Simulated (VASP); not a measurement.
# YZn (Pm-3m) in VASP: single point with r2SCAN

Aim: the single point of YZn with r2SCAN.

Program: VASP 6.6.1. These are calculated values, not measurements. Logs are shortened: lines on timing, memory, paths and dates and some standing lists are left out, and cuts for length are marked.

**1. The crystal as given**

Symmetry: Pm-3m, No. 221, cubic system. Conventional cell: a = 3.568 Å, b = 3.568 Å, c = 3.568 Å, α = 90.00°, β = 90.00°, γ = 90.00°. Y (site symmetry m-3m) is surrounded by 8 Zn at 3.09 Å. Around Zn (site symmetry m-3m) lie 8 Y at 3.09 Å.

The cell comes from a database or a generator and needn't be the stable form of this composition.

**2. Single point, r2SCAN**

POSCAR

```
YZn
1.0
    3.5675833080      0.0000000000      0.0000000000
    0.0000000000      3.5675833080      0.0000000000
    0.0000000000      0.0000000000      3.5675833080
Y Zn
1 1
Direct
    0.0000000000      0.0000000000      0.0000000000
    0.5000000000      0.5000000000      0.5000000000
```

INCAR.step1

```
SYSTEM = YZn
PREC     = Accurate       ! precision mode
ENCUT    = 520            ! plane-wave cutoff, eV
ISMEAR   = 0              ! smearing method
SIGMA    = 0.1            ! smearing width, eV
LREAL    = .FALSE.        ! projectors in reciprocal space
LASPH    = .TRUE.         ! aspherical terms in the spheres
NELM     = 100            ! most SCF steps
NBANDS   = 18             ! bands
GGA      = PE             ! functional
ALGO     = Normal         ! electronic algorithm
EDIFF    = 1E-4           ! SCF threshold, eV
LWAVE    = .TRUE.         ! write WAVECAR
LCHARG   = .FALSE.        ! write CHGCAR
```

INCAR.step2

```
SYSTEM = YZn
PREC     = Accurate       ! precision mode
ENCUT    = 520            ! plane-wave cutoff, eV
EDIFF    = 1E-6           ! SCF threshold, eV
ISMEAR   = 0              ! smearing method
SIGMA    = 0.1            ! smearing width, eV
LREAL    = .FALSE.        ! projectors in reciprocal space
LASPH    = .TRUE.         ! aspherical terms in the spheres
NELM     = 100            ! most SCF steps
ALGO     = Normal         ! electronic algorithm
ISIF     = 2              ! what is computed and relaxed
LWAVE    = .FALSE.        ! write WAVECAR
LCHARG   = .TRUE.         ! write CHGCAR
METAGGA  = R2SCAN         ! meta-GGA
LMIXTAU  = .TRUE.       
LELF     = .TRUE.         ! ELF
LVHAR    = .TRUE.       
NBANDS   = 18             ! bands
ISTART   = 1
```

KPOINTS

```
regular mesh
0
G
  16 16 16
  0 0 0
```

Potentials or basis: VASP PAW PBE potentials, release 64 (Y_sv, Zn).

On the command line:

```console
$ cat potpaw_PBE.64/Y_sv/POTCAR potpaw_PBE.64/Zn/POTCAR > POTCAR
$ cp INCAR.step1 INCAR
$ mpirun -np 1 vasp_std > vasp.out
$ cp INCAR.step2 INCAR
$ mpirun -np 1 vasp_std > vasp.out
```

OUTCAR:

```text
SYSTEM = YZn
   PREC = Accurate
   ENCUT = 520
   EDIFF = 1E-6
   ISMEAR = 0
   LREAL = .FALSE.
   LASPH = .TRUE.
   NELM = 100
   ISIF = 2
   METAGGA = R2SCAN
   ISTART = 1

 ion  position               nearest neighbor table
   1  0.000  0.000  0.000-   2 3.09   2 3.09   2 3.09   2 3.09   2 3.09   2 3.09   2 3.09   2 3.09

   2  0.500  0.500  0.500-   1 3.09   1 3.09   1 3.09   1 3.09   1 3.09   1 3.09   1 3.09   1 3.09

  LATTYP: Found a simple cubic cell.
 ALAT       =     3.5675833080

  Lattice vectors:

 A1 = (   3.5675833080,   0.0000000000,   0.0000000000)
 A2 = (   0.0000000000,   3.5675833080,   0.0000000000)
 A3 = (   0.0000000000,   0.0000000000,   3.5675833080)

Analysis of symmetry for initial positions (statically):
=====================================================================
 Subroutine PRICEL returns:
 Original cell was already a primitive cell.

 Routine SETGRP: Setting up the symmetry group for a
 simple cubic supercell.

 Subroutine GETGRP returns: Found 48 space group operations
 (whereof 48 operations were pure point group operations)
 out of a pool of 48 trial point group operations.

The static configuration has the point symmetry O_h .

Analysis of symmetry for dynamics (positions and initial velocities):
=====================================================================
 Subroutine PRICEL returns:
 Original cell was already a primitive cell.

 Routine SETGRP: Setting up the symmetry group for a
 simple cubic supercell.

 Subroutine GETGRP returns: Found 48 space group operations
 (whereof 48 operations were pure point group operations)
 out of a pool of 48 trial point group operations.

The dynamic configuration has the point symmetry O_h .

 Subroutine INISYM returns: Found 48 space group operations
 (whereof 48 operations are pure point group operations),
 and found     1 'primitive' translations

----------------------------------------------------------------------------------------

                                     Primitive cell

  volume of cell :      45.4070

  direct lattice vectors                    reciprocal lattice vectors
     3.567583308  0.000000000  0.000000000     0.280301794  0.000000000  0.000000000
     0.000000000  3.567583308  0.000000000     0.000000000  0.280301794  0.000000000
     0.000000000  0.000000000  3.567583308     0.000000000  0.000000000  0.280301794

  length of vectors
     3.567583308  3.567583308  3.567583308     0.280301794  0.280301794  0.280301794

  position of ions in fractional coordinates (direct lattice)
     0.000000000  0.000000000  0.000000000
     0.500000000  0.500000000  0.500000000

  ion indices of the primitive-cell ions
   primitive index   ion index
                 1           1
                 2           2

----------------------------------------------------------------------------------------

 KPOINTS: regular mesh

Automatic generation of k-mesh.
 Grid dimensions read from file:
 generate k-points for:   16   16   16

 Generating k-lattice:

  Cartesian coordinates                     Fractional coordinates (reciprocal lattice)
     0.017518862  0.000000000  0.000000000     0.062500000  0.000000000  0.000000000
     0.000000000  0.017518862  0.000000000     0.000000000  0.062500000  0.000000000
     0.000000000  0.000000000  0.017518862     0.000000000  0.000000000  0.062500000

  Length of vectors
     0.017518862  0.017518862  0.017518862

  Shift w.r.t. Gamma in fractional coordinates (k-lattice)
     0.000000000  0.000000000  0.000000000

 Subroutine IBZKPT returns following result:
 ===========================================

 Found    165 irreducible k-points:

 Following reciprocal coordinates:
            Coordinates               Weight
  0.000000  0.000000  0.000000      1.000000
  0.062500  0.000000  0.000000      6.000000
  0.125000  0.000000  0.000000      6.000000
  0.187500  0.000000  0.000000      6.000000
  0.250000  0.000000  0.000000      6.000000
  0.312500  0.000000  0.000000      6.000000
[... 16 lines left out ...]
  0.437500  0.125000  0.000000     24.000000
  0.500000  0.125000  0.000000     12.000000
 [... further k-points ...]
   k-points           NKPTS =    165   k-points in BZ     NKDIM =    165   number of bands    NBANDS=     18
   number of dos      NEDOS =    301   number of ions     NIONS =      2
   total plane-waves  NPLWV =  21952
   dimension x,y,z NGX =    28 NGY =   28 NGZ =   28
   dimension x,y,z NGXF=    56 NGYF=   56 NGZF=   56
   ions per type =               1   1
   NGX,Y,Z   is equivalent  to a cutoff of  13.05, 13.05, 13.05 a.u.
   NGXF,Y,Z  is equivalent  to a cutoff of  26.10, 26.10, 26.10 a.u.
 SYSTEM =  YZn
   PREC   = accura    normal or accurate (medium, high low for compatibility)
   ISTART =      1    job   : 0-new  1-cont  2-samecut
   ICHARG =      0    charge: 1-file 2-atom 10-const
   ISPIN  =      1    spin polarized calculation?
   LNONCOLLINEAR =      F non collinear calculations
   LSORBIT =      F    spin-orbit coupling
   LASPH  =      T    aspherical Exc in radial PAW
   ENCUT  =  520.0 eV  38.22 Ry    6.18 a.u.   6.63  6.63  6.63*2*pi/ulx,y,z
   NELM   =    100;   NELMIN=  2; NELMDL=  0     # of ELM steps
   EDIFF  = 0.1E-05   stopping-criterion for ELM
   LREAL  =      F    real-space projection
   EDIFFG = 0.1E-04   stopping-criterion for IOM
   NSW    =      0    number of steps for IOM
   IBRION =     -1    ionic relax: 0-MD 1-quasi-New 2-CG
   NFREE  =      0    steps in history (QN), initial steepest desc. (CG)
   ISIF   =      2    stress and relaxation
   ISYM   =      2    0-nonsym 1-usesym 2-fastsym
   POTIM  = 0.5000    time-step for ionic-motion
   TEBEG  =    0.0;   TEEND  =   0.0 temperature during run
   PSTRESS=    0.0 pullay stress
   NELECT =      23.0000    total number of electrons
   NUPDOWN=      -1.0000    fix difference up-down
   EMIN   =  10.00;   EMAX   =-10.00  energy-range for DOS
   EFERMI =   0.00;   METHOD = LEGACY
   ISMEAR =     0;   SIGMA  =   0.10  broadening in eV -4-tet -1-fermi 0-gaus
   EFERMI_NEDOS =   21; number of points for ismear=-14 and -15
   IALGO  =     38    algorithm
   IMIX   =      4    mixing-type and parameters
     AMIX     =   0.40;   BMIX     =  1.00
     AMIX_MAG =   1.60;   BMIX_MAG =  1.00
  volume/ion in A,a.u.               =      22.70       153.21
  Fermi-wavevector in a.u.,A,eV,Ry     =   1.304998  2.466089 23.171006  1.703021
  Thomas-Fermi vector in A             =   2.435897
   LORBIT       =      0    0 simple, 1 ext, 2 COOP (PROOUT), +10 PAW based schemes
   METAGGA = R2SCAN    functional components
   LHFCALC =     F    Hartree Fock is set to
   AEXX    =    0.0000 exact exchange contribution
   IVDW    =     0    specifies the selected vdW correction
   LEPSILON=     F    determine dielectric tensor
   LRPA    =     F    only Hartree local field effects (RPA)
 non-spin polarized calculation
 Gauss-broadening in eV      SIGMA  =   0.10
  energy-cutoff  :      520.00
  volume of cell :       45.41
 maximum number of plane-waves:      1245
 NGX is ok and might be reduce to    28
   NGX = 13   NGY = 13   NGZ = 13

 number of electron      22.9999997 magnetization

 Free energy of the ion-electron system (eV)
  ---------------------------------------------------
  ext. energy  EPLUGINS =         0.00000000
  ---------------------------------------------------
  free energy    TOTEN  =       -29.99729107 eV

  energy without entropy =      -29.98827155  energy(sigma->0) =      -29.99278131

 E-fermi :   3.2252     XC(G=0): -11.1726

 val. band max:        3.2213808153   @ k =   0.1250   0.0625   0.0625
 cond. band min:       3.2305226197   @ k =   0.3750   0.2500   0.1250
 fundamental gap:      0.0091418044
 Fermi energy:         3.2251574803

 k-point     1 :       0.0000    0.0000    0.0000
  band No.  band energies     occupation
      1     -41.1301      2.00000
      2     -20.3174      2.00000
      3     -20.3174      2.00000
      4     -20.3174      2.00000
      5      -4.2107      2.00000
      6      -4.1646      2.00000
[... 10 lines left out ...]
     17       8.0910      0.00000
     18       8.0910      0.00000

 k-point     2 :       0.0625    0.0000    0.0000
  band No.  band energies     occupation
      1     -41.1292      2.00000
      2     -20.3313      2.00000
      3     -20.3163      2.00000
      4     -20.3163      2.00000
      5      -4.1620      2.00000
      6      -4.1609      2.00000
[... 10 lines left out ...]
     17       8.6528      0.00000
     18       8.6528      0.00000

 k-point     3 :       0.1250    0.0000    0.0000
  band No.  band energies     occupation
      1     -41.1264      2.00000
      2     -20.3704      2.00000
      3     -20.3129      2.00000
      4     -20.3129      2.00000
      5      -4.1546      2.00000
      6      -4.1383      2.00000
[... 10 lines left out ...]
     17       9.3738      0.00000
     18       9.3738      0.00000

 k-point     4 :       0.1875    0.0000    0.0000
  band No.  band energies     occupation
      1     -41.1223      2.00000
      2     -20.4284      2.00000
      3     -20.3078      2.00000
      4     -20.3078      2.00000
      5      -4.1435      2.00000
      6      -4.1086      2.00000
[... 375 lines left out ...]
      4     -20.2861      2.00000
      5      -4.0942      2.00000
      6      -4.0076      2.00000
[... 10 lines left out ...]
     17      11.1047      0.00000
     18      12.1296      0.00000

 k-point    23 :       0.4375    0.1250    0.0000
  band No.  band energies     occupation
      1     -41.1022      2.00000
      2     -20.6465      2.00000
      3     -20.3363      2.00000
      4     -20.2827      2.00000
      5      -4.0879      2.00000
      6      -4.0095      2.00000
[... 10 lines left out ...]
     17      11.4591      0.00000
     18      12.0583      0.00000

 k-point    24 :       0.5000    0.1250    0.0000
  band No.  band energies     occupation
      1     -41.1013      2.00000
      2     -20.6593      2.00000
      3     -20.3349      2.00000
      4     -20.2815      2.00000
      5      -4.0858      2.00000
      6      -4.0106      2.00000
[... 10 lines left out ...]
     17      11.4936      0.00000
     18      12.4038      0.00000

 [... further k-points ...]
[... 5 lines left out ...]
  --------------------------------------------------------------------------------------
  -------------------------------------------------------------------------------------
  Total       -0.0093550     -0.0093550     -0.0093550     -0.0000000     -0.0000000      0.0000000
  in kB       -0.3300880     -0.3300880     -0.3300880     -0.0000000     -0.0000000      0.0000000
  external PRESSURE =      -0.3300880 kB  Pullay stress =       0.0000000 kB

 VOLUME and BASIS-vectors are now :
 -----------------------------------------------------------------------------
  energy-cutoff  :      520.00
  volume of cell :       45.41
      direct lattice vectors                 reciprocal lattice vectors
     3.567583308  0.000000000  0.000000000     0.280301794  0.000000000  0.000000000
     0.000000000  3.567583308  0.000000000     0.000000000  0.280301794  0.000000000
     0.000000000  0.000000000  3.567583308     0.000000000  0.000000000  0.280301794

 POSITION                                       TOTAL-FORCE (eV/Angst)
 -----------------------------------------------------------------------------------
      0.00000      0.00000      0.00000         0.000000      0.000000      0.000000
      1.78379      1.78379      1.78379         0.000000      0.000000      0.000000
 -----------------------------------------------------------------------------------
    total drift:                                0.000000      0.000000      0.000000

  FREE ENERGIE OF THE ION-ELECTRON SYSTEM (eV)
  ---------------------------------------------------
  free  energy   TOTEN  =       -29.9972910675 eV

  energy  without entropy=      -29.9882715505  energy(sigma->0) =      -29.99278131
```

Run time: 4 min. Hardware: 1 thread of Intel Xeon Platinum 8488C (Sapphire Rapids), shared host; peak memory 0.3 GiB.

What came out:

```yaml
Free_energy: -29.9973 eV
Pressure: 0.0 GPa
Band_gap_on_the_k_mesh: none (metal or under the smearing width)
```

Caveat: the PAW data sets were made with another functional, which shifts forces and pressure a little.
